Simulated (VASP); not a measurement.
# CrB2 (P6/mmm) in VASP: notebook

The runs below take CrB2 through single point, with PBEsol.

Everything below comes from runs of VASP 6.6.1. Logs are shortened: lines on timing, memory, paths and dates and some standing lists are left out, and cuts for length are marked.

### 1 The cell of the first run

It takes space group P6/mmm (No. 191, hexagonal). The conventional cell has a = 2.970 Å, b = 2.970 Å, c = 3.070 Å, α = 90.00°, β = 90.00°, γ = 120.00°. Within 3.0 Å of Cr (site symmetry 6/mmm) lie 12 B at 2.30 Å and 6 Cr at 2.97 Å. Within 2.3 Å of B (site symmetry -6m2) lie 3 B at 1.71 Å.

### 2 Single point, PBEsol, collinear spin, zero start

Input file INCAR:

```
ALGO = Normal ; EDIFF = 1E-7
ENCUT = 520 ; GGA = PS
ISIF = 2 ; ISMEAR = -1
ISPIN = 2 ; LASPH = T
LCHARG = T ; LELF = T
LMAXMIX = 4 ; LORBIT = 11
LREAL = F ; LVHAR = T
LWAVE = F ; MAGMOM = 0 0 0
NBANDS = 20 ; NELM = 150
NUPDOWN = 0.0 ; PREC = Accurate
SIGMA = 0.15
```

Input file KPOINTS:

```
k-points
0
Gamma
  9 9 8
```

Input file POSCAR:

```
CrB2
1.0
    2.9700000000      0.0000000000      0.0000000000
   -1.4850000000      2.5721000000      0.0000000000
    0.0000000000      0.0000000000      3.0700000000
Cr B
1 2
Direct
    0.0000000000      0.0000000000      0.0000000000
    0.3333333333      0.6666666667      0.5000000000
    0.6666666667      0.3333333333      0.5000000000
```

Potentials or basis: VASP PAW PBE potentials, release 64 (Cr_pv, B).

Launch:

```bash
$ cat potpaw_PBE.64/Cr_pv/POTCAR potpaw_PBE.64/B/POTCAR > POTCAR
$ mpirun -np 1 vasp_std > vasp.out
```

OUTCAR:

```text
EDIFF = 1E-7
   ENCUT = 520
   GGA = PS
   ISIF = 2
   ISMEAR = -1
   ISPIN = 2
   LASPH = T
   LORBIT = 11
   LREAL = F
   NELM = 150
   NUPDOWN = 0.0
   PREC = Accurate

 ion  position               nearest neighbor table
   1  0.000  0.000  0.000-   2 2.30   3 2.30   2 2.30   3 2.30   3 2.30   3 2.30   2 2.30   2 2.30
                             3 2.30   3 2.30   2 2.30   2 2.30
   2  0.333  0.667  0.500-   3 1.71   3 1.71   3 1.71   1 2.30   1 2.30   1 2.30   1 2.30   1 2.30
                             1 2.30
   3  0.667  0.333  0.500-   2 1.71   2 1.71   2 1.71   1 2.30   1 2.30   1 2.30   1 2.30   1 2.30
                             1 2.30

  LATTYP: Found a hexagonal cell.
 ALAT       =     2.9700000000
 C/A-ratio  =     1.0336700337

  Lattice vectors:

 A1 = (   2.9700000000,   0.0000000000,   0.0000000000)
 A2 = (  -1.4850000000,   2.5721000000,   0.0000000000)
 A3 = (   0.0000000000,   0.0000000000,   3.0700000000)

Analysis of symmetry for initial positions (statically):
=====================================================================
 Subroutine PRICEL returns:
 Original cell was already a primitive cell.

 Routine SETGRP: Setting up the symmetry group for a
 hexagonal supercell.

 Subroutine GETGRP returns: Found 24 space group operations
 (whereof 24 operations were pure point group operations)
 out of a pool of 24 trial point group operations.

The static configuration has the point symmetry D_6h.

Analysis of symmetry for dynamics (positions and initial velocities):
=====================================================================
 Subroutine PRICEL returns:
 Original cell was already a primitive cell.

 Routine SETGRP: Setting up the symmetry group for a
 hexagonal supercell.

 Subroutine GETGRP returns: Found 24 space group operations
 (whereof 24 operations were pure point group operations)
 out of a pool of 24 trial point group operations.

The dynamic configuration has the point symmetry D_6h.

Analysis of structural, dynamic, and magnetic symmetry:
=====================================================================
 Subroutine PRICEL returns:
 Original cell was already a primitive cell.

 Routine SETGRP: Setting up the symmetry group for a
 hexagonal supercell.

 Subroutine GETGRP returns: Found 24 space group operations
 (whereof 24 operations were pure point group operations)
 out of a pool of 24 trial point group operations.

The overall configuration has the point symmetry D_6h.

 Subroutine INISYM returns: Found 24 space group operations
 (whereof 24 operations are pure point group operations),
 and found     1 'primitive' translations

----------------------------------------------------------------------------------------

                                     Primitive cell

  volume of cell :      23.4522

  direct lattice vectors                    reciprocal lattice vectors
     2.970000000  0.000000000  0.000000000     0.336700337  0.194393686  0.000000000
    -1.485000000  2.572100000  0.000000000     0.000000000  0.388787372  0.000000000
     0.000000000  0.000000000  3.070000000     0.000000000  0.000000000  0.325732899

  length of vectors
     2.970000000  2.970003941  3.070000000     0.388787888  0.388787372  0.325732899

  position of ions in fractional coordinates (direct lattice)
     0.000000000  0.000000000  0.000000000
     0.333333333  0.666666667  0.500000000
     0.666666667  0.333333333  0.500000000

  ion indices of the primitive-cell ions
   primitive index   ion index
                 1           1
                 2           2
                 3           3

----------------------------------------------------------------------------------------

 KPOINTS: k-points

Automatic generation of k-mesh.
 Grid dimensions read from file:
 generate k-points for:    9    9    8

 Generating k-lattice:

  Cartesian coordinates                     Fractional coordinates (reciprocal lattice)
     0.037411149  0.021599298  0.000000000     0.111111111  0.000000000  0.000000000
     0.000000000  0.043198597  0.000000000     0.000000000  0.111111111  0.000000000
     0.000000000  0.000000000  0.040716612     0.000000000  0.000000000  0.125000000

  Length of vectors
     0.043198654  0.043198597  0.040716612

  Shift w.r.t. Gamma in fractional coordinates (k-lattice)
     0.000000000  0.000000000  0.000000000

 Subroutine IBZKPT returns following result:
 ===========================================

 Found     60 irreducible k-points:

 Following reciprocal coordinates:
            Coordinates               Weight
  0.000000  0.000000  0.000000      1.000000
  0.111111  0.000000  0.000000      6.000000
  0.222222  0.000000  0.000000      6.000000
  0.333333 -0.000000  0.000000      6.000000
  0.444444  0.000000  0.000000      6.000000
  0.111111  0.111111  0.000000      6.000000
[... 16 lines left out ...]
  0.333333  0.222222  0.125000     24.000000
  0.333333  0.333333  0.125000      4.000000
 [... further k-points ...]
   k-points           NKPTS =     60   k-points in BZ     NKDIM =     60   number of bands    NBANDS=     20
   number of dos      NEDOS =    301   number of ions     NIONS =      3
   total plane-waves  NPLWV =  13824
   dimension x,y,z NGX =    24 NGY =   24 NGZ =   24
   dimension x,y,z NGXF=    48 NGYF=   48 NGZF=   48
   ions per type =               1   2
   NGX,Y,Z   is equivalent  to a cutoff of  13.43, 13.43, 13.00 a.u.
   NGXF,Y,Z  is equivalent  to a cutoff of  26.87, 26.87, 25.99 a.u.
 SYSTEM =  unknown system
   PREC   = accura    normal or accurate (medium, high low for compatibility)
   ISTART =      0    job   : 0-new  1-cont  2-samecut
   ICHARG =      2    charge: 1-file 2-atom 10-const
   ISPIN  =      2    spin polarized calculation?
   LNONCOLLINEAR =      F non collinear calculations
   LSORBIT =      F    spin-orbit coupling
   LASPH  =      T    aspherical Exc in radial PAW
   ENCUT  =  520.0 eV  38.22 Ry    6.18 a.u.   5.52  5.52  5.71*2*pi/ulx,y,z
   NELM   =    150;   NELMIN=  2; NELMDL= -5     # of ELM steps
   EDIFF  = 0.1E-06   stopping-criterion for ELM
   LREAL  =      F    real-space projection
   EDIFFG = 0.1E-05   stopping-criterion for IOM
   NSW    =      0    number of steps for IOM
   IBRION =     -1    ionic relax: 0-MD 1-quasi-New 2-CG
   NFREE  =      0    steps in history (QN), initial steepest desc. (CG)
   ISIF   =      2    stress and relaxation
   ISYM   =      2    0-nonsym 1-usesym 2-fastsym
   POTIM  = 0.5000    time-step for ionic-motion
   TEBEG  =    0.0;   TEEND  =   0.0 temperature during run
   PSTRESS=    0.0 pullay stress
   NELECT =      18.0000    total number of electrons
   NUPDOWN=       0.0000    fix difference up-down
   EMIN   =  10.00;   EMAX   =-10.00  energy-range for DOS
   EFERMI =   0.00;   METHOD = LEGACY
   ISMEAR =    -1;   SIGMA  =   0.15  broadening in eV -4-tet -1-fermi 0-gaus
   EFERMI_NEDOS =   21; number of points for ismear=-14 and -15
   IALGO  =     38    algorithm
   IMIX   =      4    mixing-type and parameters
     AMIX     =   0.40;   BMIX     =  1.00
     AMIX_MAG =   1.60;   BMIX_MAG =  1.00
  volume/ion in A,a.u.               =       7.82        52.75
  Fermi-wavevector in a.u.,A,eV,Ry     =   1.498896  2.832502 30.568054  2.246689
  Thomas-Fermi vector in A             =   2.610596
   LORBIT       =     11    0 simple, 1 ext, 2 COOP (PROOUT), +10 PAW based schemes
   GGA     = PS    functional components
   LHFCALC =     F    Hartree Fock is set to
   AEXX    =    0.0000 exact exchange contribution
   IVDW    =     0    specifies the selected vdW correction
   LEPSILON=     F    determine dielectric tensor
   LRPA    =     F    only Hartree local field effects (RPA)
 spin polarized calculation
  energy-cutoff  :      520.00
  volume of cell :       23.45
 maximum number of plane-waves:       653
 NGX is ok and might be reduce to    24
   NGX = 11   NGY = 11   NGZ = 11

 number of electron      17.9999992 magnetization      -0.0000000

 number of electron      17.9999992 magnetization       0.0000000

 Free energy of the ion-electron system (eV)
  ---------------------------------------------------
  ext. energy  EPLUGINS =         0.00000000
  ---------------------------------------------------
  free energy    TOTEN  =       -25.43641776 eV

  energy without entropy =      -25.24844196  energy(sigma->0) =      -25.34242986

 E-fermi :  10.3638     XC(G=0): -13.3154

 val. band max:       10.3585437067   @ k =   0.0000   0.0000   0.3750
 cond. band min:      10.3740213609   @ k =   0.3333   0.3333   0.1250
 fundamental gap:      0.0154776541
 Fermi energy:        10.3637501223

 spin component 1

 k-point     1 :       0.0000    0.0000    0.0000
  band No.  band energies     occupation
      1     -33.1730      1.00000
      2     -33.0187      1.00000
      3     -33.0187      1.00000
      4      -4.4436      1.00000
      5       6.6216      1.00000
      6       6.6216      1.00000
[... 12 lines left out ...]
     19      27.3979      0.00000
     20      30.8074      0.00000
[... 507 lines left out ...]
 k-point    24 :       0.3333    0.3333    0.1250
  band No.  band energies     occupation
      1     -33.1567      1.00000
      2     -33.1386      1.00000
      3     -33.1385      1.00000
      4       1.0013      1.00000
      5       1.0013      1.00000
      6       2.0209      1.00000
[... 12 lines left out ...]
     19      24.8062      0.00000
     20      24.8062      0.00000

 [... further k-points ...]

 spin component 2

 k-point     1 :       0.0000    0.0000    0.0000
  band No.  band energies     occupation
      1     -33.1730      1.00000
      2     -33.0187      1.00000
      3     -33.0186      1.00000
      4      -4.4436      1.00000
      5       6.6216      1.00000
      6       6.6216      1.00000
[... 12 lines left out ...]
     19      27.3979      0.00000
     20      30.8074      0.00000
[... 507 lines left out ...]
 k-point    24 :       0.3333    0.3333    0.1250
  band No.  band energies     occupation
      1     -33.1567      1.00000
      2     -33.1386      1.00000
      3     -33.1385      1.00000
      4       1.0013      1.00000
      5       1.0013      1.00000
      6       2.0208      1.00000
[... 12 lines left out ...]
     19      24.8062      0.00000
     20      24.8062      0.00000

 [... further k-points ...]
[... 5 lines left out ...]
  --------------------------------------------------------------------------------------
  -------------------------------------------------------------------------------------
  Total       -1.5777906     -1.5777961     -2.9815769      0.0000000      0.0000000      0.0000000
  in kB     -107.7896994   -107.7900808   -203.6919779      0.0000000      0.0000000      0.0000000
  external PRESSURE =    -139.7572527 kB  Pullay stress =       0.0000000 kB

 VOLUME and BASIS-vectors are now :
 -----------------------------------------------------------------------------
  energy-cutoff  :      520.00
  volume of cell :       23.45
      direct lattice vectors                 reciprocal lattice vectors
     2.970000000  0.000000000  0.000000000     0.336700337  0.194393686  0.000000000
    -1.485000000  2.572100000  0.000000000     0.000000000  0.388787372  0.000000000
     0.000000000  0.000000000  3.070000000     0.000000000  0.000000000  0.325732899

 POSITION                                       TOTAL-FORCE (eV/Angst)
 -----------------------------------------------------------------------------------
      0.00000      0.00000      0.00000        -0.000000      0.000000      0.000000
     -0.00000      1.71473      1.53500         0.000000     -0.000000      0.000000
      1.48500      0.85737      1.53500        -0.000000      0.000000     -0.000000
 -----------------------------------------------------------------------------------
    total drift:                               -0.000000      0.000000      0.000000

  FREE ENERGIE OF THE ION-ELECTRON SYSTEM (eV)
  ---------------------------------------------------
  free  energy   TOTEN  =       -25.4364177629 eV

  energy  without entropy=      -25.2484419613  energy(sigma->0) =      -25.34242986

 total charge

# of ion       s       p       d       tot
------------------------------------------
    1        0.272   6.348   4.361  10.982
    2        0.681   1.332   0.000   2.013
    3        0.681   1.332   0.000   2.013
--------------------------------------------------
tot          1.635   9.012   4.361  15.008

 magnetization (x)

# of ion       s       p       d       tot
------------------------------------------
    1       -0.000  -0.000   0.000  -0.000
    2        0.000   0.000   0.000   0.000
    3        0.000   0.000   0.000   0.000
--------------------------------------------------
tot          0.000   0.000   0.000   0.000
```

It took 18 s on 1 thread of Intel Xeon 6975P-C (Granite Rapids), shared host; peak memory 0.17 GiB.

What came out:

```
Free energy                                           : -25.4364 eV
Pressure                                              : -14.0 GPa
Net moment                                            : 0.00 μB per cell
Valence electrons inside the program's atomic spheres : Cr 10.98; B 2.01
```

Caveat: the PAW data sets were made with another functional, which shifts forces and pressure a little; the total moment is fixed, so each spin has its own Fermi level.

(Part 1 of 2 ends here.)
